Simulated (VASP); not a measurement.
# A VASP study of TePb (optB86b-vdW): structure first, properties next

How well does optB86b-vdW reproduce what experiment finds for TePb? The cell is relaxed first, and properties follow on it. The steps: relaxing cell and atoms (optB86b-vdW), second relaxation, single point with fields (optB86b-vdW), band structure (optB86b-vdW), density of states (optB86b-vdW), vibrations at Γ (optB86b-vdW), response to an electric field (optB86b-vdW) and independent-particle dielectric function (optB86b-vdW). Left out of this account: 1 further run (relaxation: it shows nothing beyond the runs told). The start is a cell from a database of measured crystal structures.

Method: optB86b-vdW; plane waves and PAW (Te, Pb_d), in VASP 6.6.1.

Experimental background.

For PbTe, rocksalt (melt-grown single-crystal fragment, about 42 um across, 125 K), “Correlated local dipoles in PbTe” (2017, arxiv:1709.02863) gives, by single-crystal x-ray diffraction: lattice constant a (cubic lattice constant a at 125 K) 6.4397 ± 0.0001 Å.

“Lattice Properties of PbX (X = S, Se, Te): Experimental Studies and ab initio Calculations Including Spin-Orbit Effects” (2008, arxiv:0808.3152) quotes from earlier work for PbTe, rock salt (bulk crystal, 5 K): infrared mode (TO at Gamma) 18 cm⁻¹ [soft, strongly anharmonic mode near a ferroelectric instability].

**1. Starting point**

Before any relaxation, the start is as follows. It takes space group Fm-3m (No. 225, cubic). Conventional cell: a = 6.462 Å, b = 6.462 Å, c = 6.462 Å, α = 90.00°, β = 90.00°, γ = 90.00°. Te has 6 Pb at 3.23 Å nearest. Nearest to Pb lie 6 Te at 3.23 Å. Farther neighbours and most contacts between anions are not listed.

Coordinates:

```
Te Pb
1.0
     0.00000    3.23100    3.23100
     3.23100    0.00000    3.23100
     3.23100    3.23100    0.00000
Te Pb
1 1
Direct
  0.50000 0.50000 0.50000
  0.00000 0.00000 0.00000
```

**2. Relaxing cell and atoms (optB86b-vdW)**

Properties are meant for the cell that this level of theory prefers, so cell and atoms are relaxed first (ISIF = 3) until forces and stress are small; EDIFFG sets the threshold. optB86b-vdW pairs nonlocal correlation with a less repulsive exchange of B86b form. LUSE_VDW switches on a nonlocal correlation term for dispersion.

Input file INCAR:

```
SYSTEM = TePb
PREC = Accurate
ENCUT = 400
EDIFF = 1E-06
NELM = 100
ISMEAR = 0
SIGMA = 0.05
LREAL = .FALSE.
ALGO = Normal
GGA = MK
AGGAC = 0
LUSE_VDW = .TRUE.
PARAM1 = 0.1234
PARAM2 = 1
LASPH = .TRUE.
NBANDS = 16
LORBIT = 11
LWAVE = .FALSE.
LCHARG = .FALSE.
KPAR = 2
IBRION = 2
NSW = 60
ISIF = 3
EDIFFG = -0.01
```

Input file POSCAR:

```
TePb
1.0
    0.0000000000      3.2310000000      3.2310000000
    3.2310000000      0.0000000000      3.2310000000
    3.2310000000      3.2310000000      0.0000000000
Te Pb
1 1
Direct
    0.5000000000      0.5000000000      0.5000000000
    0.0000000000      0.0000000000      0.0000000000
```

Input file KPOINTS:

```
Automatic mesh
0
Gamma
7 7 7
0 0 0
```

PAW data sets: Te and Pb_d (PBE family, release 64).

Run with:

```sh
$ mpirun -np 2 vasp_std
```

The program printed:

```text
[banner, memory and clock lines left out]
running    2 mpi-ranks, on    1 nodes
 distrk:  each k-point on    1 cores,    2 groups
 distr:  one band on    1 cores,    1 groups

 POSCAR found type information on POSCAR TePb
 POSCAR found :  2 types and       2 ions
|                                                                             |
|               ----> ADVICE to this user running VASP <----                  |
|                                                                             |
|     You have switched on vdW-DFT.                                           |
|     This routine was written and supplied by Jiri Klimes. We recommend      |
|     that you carefully read and cite the following publications:            |
|       J. Klimes, D.R. Bowler, A. Michelides                                 |
|          J. Phys.: Cond Matt. 22 022201 (2010)                              |
|       J. Klimes, D.R. Bowler, A. Michelides                                 |
|          Phys. Rev. B. 83, 195131 (2011)                                    |
|     and references therein.                                                 |
|                                                                             |

|                                                                             |
|               ----> ADVICE to this user running VASP <----                  |
|                                                                             |
|     You enforced a specific xc type in the INCAR file but a different       |
|     [... a line on the potential file left out ...]
|     I HOPE YOU KNOW WHAT YOU ARE DOING!                                     |
|                                                                             |

 LDA part: xc-table for (Slater+PW92), standard interpolation
 POSCAR, INCAR and KPOINTS ok, starting setup
 FFT: planning ... GRIDC
 FFT: planning ... GRID_SOFT
 FFT: planning ... GRID
 WAVECAR not read
 entering main loop
       N       E                     dE             d eps       ncg     rms          rms(c)
DAV:   1     0.146034217767E+03    0.14603E+03   -0.80936E+03   640   0.993E+02
DAV:   2     0.656296994102E+01   -0.13947E+03   -0.13682E+03   680   0.280E+02
DAV:   3    -0.248946232393E+01   -0.90524E+01   -0.90349E+01   888   0.787E+01
DAV:   4    -0.269279874470E+01   -0.20334E+00   -0.20331E+00   792   0.148E+01
DAV:   5    -0.270069661260E+01   -0.78979E-02   -0.78978E-02   952   0.233E+00    0.329E+00
DAV:   6    -0.257709086033E+01    0.12361E+00   -0.29984E-01   896   0.384E+00    0.204E+00
DAV:   7    -0.257483309357E+01    0.22578E-02   -0.82717E-02   816   0.141E+00    0.904E-01
DAV:   8    -0.257678851211E+01   -0.19554E-02   -0.89297E-03   800   0.962E-01    0.124E-01
DAV:   9    -0.257677989601E+01    0.86161E-05   -0.10202E-03   984   0.319E-01    0.432E-02
DAV:  10    -0.257682042633E+01   -0.40530E-04   -0.13573E-04   736   0.857E-02    0.215E-02
DAV:  11    -0.257682818653E+01   -0.77602E-05   -0.18950E-05   848   0.286E-02    0.964E-03
DAV:  12    -0.257682829160E+01   -0.10508E-06   -0.93831E-07   584   0.109E-02
   1 F= -.25768283E+01 E0= -.25768283E+01  d E =-.257683E+01
 curvature:   0.00 expect dE= 0.000E+00 dE for cont linesearch  0.000E+00
 trial: gam= 0.00000 g(F)=  0.817E-61 g(S)=  0.891E-02 ort = 0.000E+00 (trialstep = 0.100E+01)
 search vector abs. value=  0.891E-02
 bond charge predicted
       N       E                     dE             d eps       ncg     rms          rms(c)
DAV:   1    -0.269468400762E+01   -0.11786E+00   -0.36187E+00   808   0.313E+01    0.179E+00
DAV:   2    -0.259718373707E+01    0.97500E-01   -0.18967E-01   808   0.711E+00    0.671E-01
DAV:   3    -0.257964967673E+01    0.17534E-01   -0.73303E-02   824   0.405E+00    0.146E-01
DAV:   4    -0.257969973323E+01   -0.50056E-04   -0.11798E-03   720   0.329E-01    0.113E-01
DAV:   5    -0.257970007802E+01   -0.34479E-06   -0.30242E-04   792   0.151E-01    0.321E-02
DAV:   6    -0.257969421448E+01    0.58635E-05   -0.30422E-05   896   0.847E-02    0.769E-03
DAV:   7    -0.257969575467E+01   -0.15402E-05   -0.13116E-06   584   0.868E-03    0.109E-03
DAV:   8    -0.257969586631E+01   -0.11164E-06   -0.10853E-07   376   0.403E-03
   2 F= -.25796959E+01 E0= -.25796959E+01  d E =-.286757E-02
 trial-energy change:   -0.002868  1 .order   -0.002883   -0.008908    0.003143
 step:   0.7378(harm=  0.7392)  dis= 0.00000  next Energy=    -2.580108 (dE=-0.328E-02)
 bond charge predicted
       N       E                     dE             d eps       ncg     rms          rms(c)
DAV:   1    -0.258808226493E+01   -0.83865E-02   -0.24227E-01   808   0.780E+00    0.475E-01
DAV:   2    -0.258126128103E+01    0.68210E-02   -0.13230E-02   800   0.190E+00    0.175E-01
DAV:   3    -0.258009220021E+01    0.11691E-02   -0.48698E-03   840   0.104E+00    0.368E-02
DAV:   4    -0.258010048421E+01   -0.82840E-05   -0.78772E-05   688   0.814E-02    0.286E-02
DAV:   5    -0.258010655577E+01   -0.60716E-05   -0.21100E-05   768   0.394E-02    0.762E-03
DAV:   6    -0.258010625012E+01    0.30565E-06   -0.17164E-06   520   0.205E-02
   3 F= -.25801063E+01 E0= -.25801063E+01  d E =-.327796E-02
 curvature:  -0.37 expect dE=-0.103E-07 dE for cont linesearch -0.103E-07
 trial: gam=-0.00177 g(F)=  0.205E-62 g(S)=  0.279E-07 ort = 0.158E-04 (trialstep = 0.948E+00)
 search vector abs. value=  0.100E-09
 reached required accuracy - stopping structural energy minimisation
```

Wall time 2.5 min (2 MPI ranks of Intel Xeon Platinum 8488C (Sapphire Rapids), shared host); peak memory 0.69 GiB; 5 min of CPU time.

The logs omit lines about the potential files and the build; timing stands in the text.

From OUTCAR (step 2):

```text
ion  position               nearest neighbor table
   1  0.500  0.500  0.500-   2 3.23   2 3.23   2 3.23   2 3.23   2 3.23   2 3.23
   2  0.000  0.000  0.000-   1 3.23   1 3.23   1 3.23   1 3.23   1 3.23   1 3.23

  LATTYP: Found a face centered cubic cell.
 ALAT       =     6.4620000000

 Subroutine GETGRP returns: Found 48 space group operations
 (whereof 48 operations were pure point group operations)

The static configuration has the point symmetry O_h .

 Found     20 irreducible k-points:

   k-points           NKPTS =     20   k-points in BZ     NKDIM =     20   number of bands    NBANDS=     16

   dimension x,y,z NGX =    30 NGY =   30 NGZ =   30
   dimension x,y,z NGXF=    60 NGYF=   60 NGZF=   60

   ENCUT  =  400.0 eV  29.40 Ry    5.42 a.u.   7.45  7.45  7.45*2*pi/ulx,y,z

   NELECT =      20.0000    total number of electrons

 k-points in reciprocal lattice and weights: Automatic mesh
   0.00000000  0.00000000  0.00000000       0.003
   0.14285714  0.00000000  0.00000000       0.023
   0.28571429  0.00000000  0.00000000       0.023
   0.42857143  0.00000000  0.00000000       0.023
   0.14285714  0.14285714  0.00000000       0.017
   0.28571429  0.14285714  0.00000000       0.070
   0.42857143  0.14285714  0.00000000       0.070
  -0.42857143  0.14285714  0.00000000       0.070
  -0.28571429  0.14285714  0.00000000       0.070
[...]
-0.42857143  0.42857143  0.14285714       0.070
  -0.28571429  0.42857143  0.14285714       0.070

 average (electrostatic) potential at core
       1 -88.4341       2 -91.8627

 E-fermi :   5.3831

 k-point     1 :       0.0000    0.0000    0.0000
  band No.  band energies     occupation
    ...
      6      -6.5900      2.00000
      7      -0.4230      2.00000
      8       4.0198      2.00000
      9       4.0198      2.00000
     10       4.0198      2.00000
     11       9.2930      0.00000
     12       9.2930      0.00000
     13       9.2930      0.00000
     14      11.1639      0.00000
     15      11.1639      0.00000
    ...

 k-point     2 :       0.1429    0.0000    0.0000
  band No.  band energies     occupation
    ...
      6      -6.4202      2.00000
      7      -0.9362      2.00000
      8       4.0717      2.00000
      9       4.0717      2.00000
     10       4.2918      2.00000
     11       8.3844      0.00000
     12       8.5922      0.00000
     13       8.5922      0.00000
     14      11.0064      0.00000
     15      11.5347      0.00000
    ...

 k-point     3 :       0.2857    0.0000    0.0000
  band No.  band energies     occupation
    ...
      6      -5.9411      2.00000
      7      -2.0382      2.00000
      8       4.2307      2.00000
      9       4.2307      2.00000
     10       4.7640      2.00000
     11       7.1061      0.00000
     12       7.4711      0.00000
     13       7.4711      0.00000
     14      11.5424      0.00000
     15      12.5430      0.00000
    ...

Total vdW correction in eV:      3.7710813

  Total        0.0006207      0.0006207      0.0006207      0.0000000      0.0000000      0.0000000
  in kB        0.0144701      0.0144701      0.0144701      0.0000000      0.0000000      0.0000000
  external PRESSURE =       0.0144701 kB  Pullay stress =       0.0000000 kB

  energy-cutoff  :      400.00
  volume of cell :       68.73
      direct lattice vectors                 reciprocal lattice vectors
     0.000000000  3.251173424  3.251173424    -0.153790627  0.153790627  0.153790627
     3.251173424 -0.000000000  3.251173424     0.153790627 -0.153790627  0.153790627
     3.251173424  3.251173424 -0.000000000     0.153790627  0.153790627 -0.153790627

 POSITION                                       TOTAL-FORCE (eV/Angst)
 -----------------------------------------------------------------------------------
      3.25117      3.25117      3.25117        -0.000000     -0.000000      0.000000
      0.00000      0.00000      0.00000         0.000000      0.000000     -0.000000
 -----------------------------------------------------------------------------------
    total drift:                               -0.000000      0.000000      0.000000

  FREE ENERGIE OF THE ION-ELECTRON SYSTEM (eV)
  ---------------------------------------------------
  free  energy   TOTEN  =        -2.5801062501 eV

  energy  without entropy=       -2.5801062501  energy(sigma->0) =       -2.58010625

Total vdW correction in eV:      3.7711039

 reached required accuracy - stopping structural energy minimisation

 total charge
# of ion       s       p       d       tot
------------------------------------------
    1        1.375   1.994   0.017   3.387
    2        1.453   0.575   9.829  11.857
--------------------------------------------------
tot          2.829   2.569   9.846  15.244

[... 3 further parts left out ...]
```

The gap is read on the k-mesh alone, so it is an upper bound where the band edges lie off the mesh. The PAW data sets were made with PBE, which is usual practice but a small mismatch for other functionals. The run keeps the 48 symmetry operations of its start, so it cannot find a distortion of lower symmetry.

Step by step:

| step | energy less that of the first step (eV) | largest force (eV/Å) | pressure (GPa) | volume (Å³) |
| --- | --- | --- | --- | --- |
| 1 | 0.0000 | 0.0000 | 0.83 | 67.46 |
| 2 | -0.0029 | 0.0000 | -0.29 | 69.19 |
| 3 | -0.0033 | 0.0000 | 0.00 | 68.73 |

| conventional cell, symmetrised | before | after | change |
| --- | --- | --- | --- |
| a (Å) | 6.462 | 6.502 | +0.6 % |
| b (Å) | 6.462 | 6.502 | +0.6 % |
| c (Å) | 6.462 | 6.502 | +0.6 % |
| volume (Å³/atom) | 33.73 | 34.37 | +1.9 % |

The relaxed structure:

```xyz
2
Lattice="0.0000 3.2512 3.2512 3.2512 0.0000 3.2512 3.2512 3.2512 0.0000" Properties=species:S:1:pos:R:3 pbc="T T T"
Te    3.2512    3.2512    3.2512
Pb    0.0000    0.0000    0.0000
```

This step gave:

```yaml
electrons: 20
bands: 16
irreducible_k_points: 20
symmetry_operations: 48
free_energy_toten: -2.580 eV
fermi_energy: 5.383 eV
pressure: 0.001447 GPa
metallic: no
valence_top_at_k: 0.4286, 0, 0
conduction_bottom_at_k: 0.4286, 0, 0
least_direct_gap_at_k: 0.4286, 0, 0
scf_cycles_over_all_ionic_steps: 26
gap_on_the_k_mesh: 1.035 eV
least_direct_gap_on_the_k_mesh: 1.035 eV
```

It ends with forces that vanish by symmetry and a pressure of 0.00 GPa. The volume lies +1.9 % from that of the database's start.

**3. Second relaxation**

The basis stayed that of the start cell while the cell moved. A rerun from the cell reached resets it; the error of the finite cutoff stays.

INCAR is that of step 2.

Input file POSCAR:

```
TePb
1.0
    0.0000000000      3.2511734240      3.2511734240
    3.2511734240      0.0000000000      3.2511734240
    3.2511734240      3.2511734240      0.0000000000
Te Pb
1 1
Direct
    0.5000000000      0.5000000000      0.5000000000
    0.0000000000      0.0000000000      0.0000000000
```

KPOINTS is that of step 2.

Run with:

```sh
$ mpirun -np 2 vasp_std
```

The program printed:

```text
[banner, memory and clock lines left out]
running    2 mpi-ranks, on    1 nodes
 distrk:  each k-point on    1 cores,    2 groups
 distr:  one band on    1 cores,    1 groups

 POSCAR found type information on POSCAR TePb
 POSCAR found :  2 types and       2 ions
 [... a notice as in an earlier step ...]

 [... a notice as in an earlier step ...]

 LDA part: xc-table for (Slater+PW92), standard interpolation
 POSCAR, INCAR and KPOINTS ok, starting setup
 FFT: planning ... GRIDC
 FFT: planning ... GRID_SOFT
 FFT: planning ... GRID
 WAVECAR not read
 entering main loop
       N       E                     dE             d eps       ncg     rms          rms(c)
DAV:   1     0.144157469236E+03    0.14416E+03   -0.78323E+03   648   0.987E+02
DAV:   2     0.591482855910E+01   -0.13824E+03   -0.13489E+03   712   0.279E+02
DAV:   3    -0.249849851271E+01   -0.84133E+01   -0.83939E+01   848   0.761E+01
DAV:   4    -0.270661207447E+01   -0.20811E+00   -0.20809E+00   856   0.148E+01
DAV:   5    -0.271249707676E+01   -0.58850E-02   -0.58850E-02   880   0.192E+00    0.315E+00
DAV:   6    -0.258069019945E+01    0.13181E+00   -0.32336E-01   912   0.394E+00    0.195E+00
DAV:   7    -0.257837762188E+01    0.23126E-02   -0.83860E-02   808   0.139E+00    0.889E-01
DAV:   8    -0.258050137698E+01   -0.21238E-02   -0.88760E-03   808   0.958E-01    0.122E-01
DAV:   9    -0.258049409978E+01    0.72772E-05   -0.10761E-03   968   0.312E-01    0.411E-02
DAV:  10    -0.258053510963E+01   -0.41010E-04   -0.13292E-04   776   0.819E-02    0.220E-02
DAV:  11    -0.258054469395E+01   -0.95843E-05   -0.21553E-05   840   0.301E-02    0.945E-03
DAV:  12    -0.258054480027E+01   -0.10632E-06   -0.11676E-06   592   0.114E-02
   1 F= -.25805448E+01 E0= -.25805448E+01  d E =-.258054E+01
 curvature:   0.00 expect dE= 0.000E+00 dE for cont linesearch  0.000E+00
 trial: gam= 0.00000 g(F)=  0.387E-62 g(S)=  0.201E-06 ort = 0.000E+00 (trialstep = 0.100E+01)
 search vector abs. value=  0.201E-06
 reached required accuracy - stopping structural energy minimisation
```

Run time: 53 s. Hardware: 2 MPI ranks; peak memory 0.68 GiB; 1.7 min of CPU time.

From OUTCAR (step 3):

```text
  LATTYP: Found a face centered cubic cell.
 ALAT       =     6.5023468480

The static configuration has the point symmetry O_h .

 Found     20 irreducible k-points:

   ENCUT  =  400.0 eV  29.40 Ry    5.42 a.u.   7.50  7.50  7.50*2*pi/ulx,y,z

   NELECT =      20.0000    total number of electrons

 E-fermi :   5.3830

 k-point     1 :       0.0000    0.0000    0.0000
  band No.  band energies     occupation
    ...
      6      -6.5903      2.00000
      7      -0.4232      2.00000
      8       4.0195      2.00000
      9       4.0195      2.00000
     10       4.0195      2.00000
     11       9.2929      0.00000
     12       9.2929      0.00000
     13       9.2929      0.00000
     14      11.1639      0.00000
     15      11.1639      0.00000
    ...

 k-point     2 :       0.1429    0.0000    0.0000
  band No.  band energies     occupation
    ...
      6      -6.4205      2.00000
      7      -0.9364      2.00000
      8       4.0714      2.00000
      9       4.0714      2.00000
     10       4.2915      2.00000
     11       8.3842      0.00000
     12       8.5921      0.00000
     13       8.5921      0.00000
     14      11.0061      0.00000
     15      11.5346      0.00000
    ...

Total vdW correction in eV:      3.7711181

  Total        0.0016679      0.0016679      0.0016679      0.0000000      0.0000000     -0.0000000
  in kB        0.0388795      0.0388795      0.0388795      0.0000000      0.0000000     -0.0000000
  external PRESSURE =       0.0388795 kB  Pullay stress =       0.0000000 kB

  energy-cutoff  :      400.00
  volume of cell :       68.73
      direct lattice vectors                 reciprocal lattice vectors
     0.000000000  3.251173424  3.251173424    -0.153790627  0.153790627  0.153790627
     3.251173424  0.000000000  3.251173424     0.153790627 -0.153790627  0.153790627
     3.251173424  3.251173424  0.000000000     0.153790627  0.153790627 -0.153790627

 POSITION                                       TOTAL-FORCE (eV/Angst)
 -----------------------------------------------------------------------------------
      3.25117      3.25117      3.25117         0.000000      0.000000      0.000000
      0.00000      0.00000      0.00000        -0.000000     -0.000000     -0.000000
 -----------------------------------------------------------------------------------
    total drift:                               -0.000000      0.000000      0.000000

  FREE ENERGIE OF THE ION-ELECTRON SYSTEM (eV)
  ---------------------------------------------------
  free  energy   TOTEN  =        -2.5805448003 eV

  energy  without entropy=       -2.5805448003  energy(sigma->0) =       -2.58054480

Total vdW correction in eV:      3.7711030

 total charge
# of ion       s       p       d       tot
------------------------------------------
    1        1.375   1.995   0.017   3.387
    2        1.453   0.575   9.829  11.857
--------------------------------------------------
tot          2.829   2.569   9.846  15.244

[... 5 parts as in an earlier step ...]

[... 6 further parts left out ...]
```

CONTCAR:

```
TePb
   1.00000000000000
     0.0000000000000000    3.2511734240000001    3.2511734240000001
     3.2511734240000001    0.0000000000000000    3.2511734240000001
     3.2511734240000001    3.2511734240000001    0.0000000000000000
  Te              Pb
     1     1
Direct
     0.5000000000000000    0.5000000000000000    0.5000000000000000
     0.0000000000000000    0.0000000000000000    0.0000000000000000
```

Little changed from the start: no atom moved by 0.005 Å and no cell edge by 0.1 %.

This step gave:

```
free energy (TOTEN)             : -2.581 eV
pressure                        : 0.003888 GPa
SCF cycles over all ionic steps : 12
```

It ends with forces that vanish by symmetry and a pressure of 0.00 GPa. The volume moved by under 0.01 %: the run met its threshold at the first step.

(Continued in part 2 of 5.)

[Lines on the potential files, build, host, timing and source positions are cut from VASP's logs without a mark.]

[Logs are printed without paths, hosts, clocks, repeated set-up lines and the standing remarks that a program may print on its own settings, such as how far it seeks lower states.]

[Hosts, paths, dates, database ids (printed as entryN), source tags and the programs' standing remarks are cut or masked in the printed files.]

[A measured line is paired with the nearest computed mode of its activity, which favours agreement.]

[In band tables of VASP the shares of atoms and orbitals are scaled to a sum of 1 inside the atoms' spheres.]
